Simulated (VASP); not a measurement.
Set up this calculation in VASP 6.6.1, as the native input.

```
Task                   : single point
Functional             : PBEsol
Potentials or basis    : VASP PAW PBE potentials, release 64 (La, Si, Ir)
Cutoff                 : 520 eV
k mesh                 : 10 × 10 × 10
Occupations            : fermi-dirac, width 0.1 eV
Spin                   : no spin polarisation
Dipole correction      : no
Further INCAR settings : ALGO = Normal; EDIFF = 1e-07; NBANDS = 26
```

The structure of LaSi2Ir2 lies in POSCAR:

```
LaSi2Ir2
1.0
   -2.0497824331      2.0497824331      5.1259312929
    2.0497824331     -2.0497824331      5.1259312929
    2.0497824331      2.0497824331     -5.1259312929
La Si Ir
1 2 2
Direct
    0.0000000000      0.0000000000      0.0000000000
    0.3733076022      0.3733076022      0.0000000000
    0.6266923978      0.6266923978      0.0000000000
    0.7500000000      0.2500000000      0.5000000000
    0.2500000000      0.7500000000      0.5000000000
```

The input as run:

INCAR

```
SYSTEM = LaSi2Ir2
ALGO = Normal ; EDIFF = 1E-7
ENCUT = 520 ; GGA = PS
ISIF = 2 ; ISMEAR = -1
LASPH = .True. ; LCHARG = .True.
LELF = .True. ; LREAL = .False.
LVHAR = .True. ; LWAVE = .False.
NBANDS = 26 ; NELM = 100
PREC = Accurate ; SIGMA = 0.1
```

KPOINTS

```
k-points
0
Gamma
  10 10 10
  0 0 0
```

Potentials or basis: VASP PAW PBE potentials, release 64 (La, Si, Ir).

The run is started by

```sh
$ cat potpaw_PBE.64/La/POTCAR potpaw_PBE.64/Si/POTCAR potpaw_PBE.64/Ir/POTCAR > POTCAR
$ mpirun -np 1 vasp_std > vasp.out
```

Results of the run:

| Quantity | Value |
| --- | --- |
| Pressure | 0.3 GPa |
| Largest force | 0.063 eV/Å |
| Band gap on the k mesh | none (metal or under the smearing width) |

Caveat: the PAW data sets were made with another functional, which shifts forces and pressure a little.

It took 6 min on 1 thread of Intel(R) Xeon(R) 6975P-C (Granite Rapids), on a shared host, peak memory 0.52 GiB.
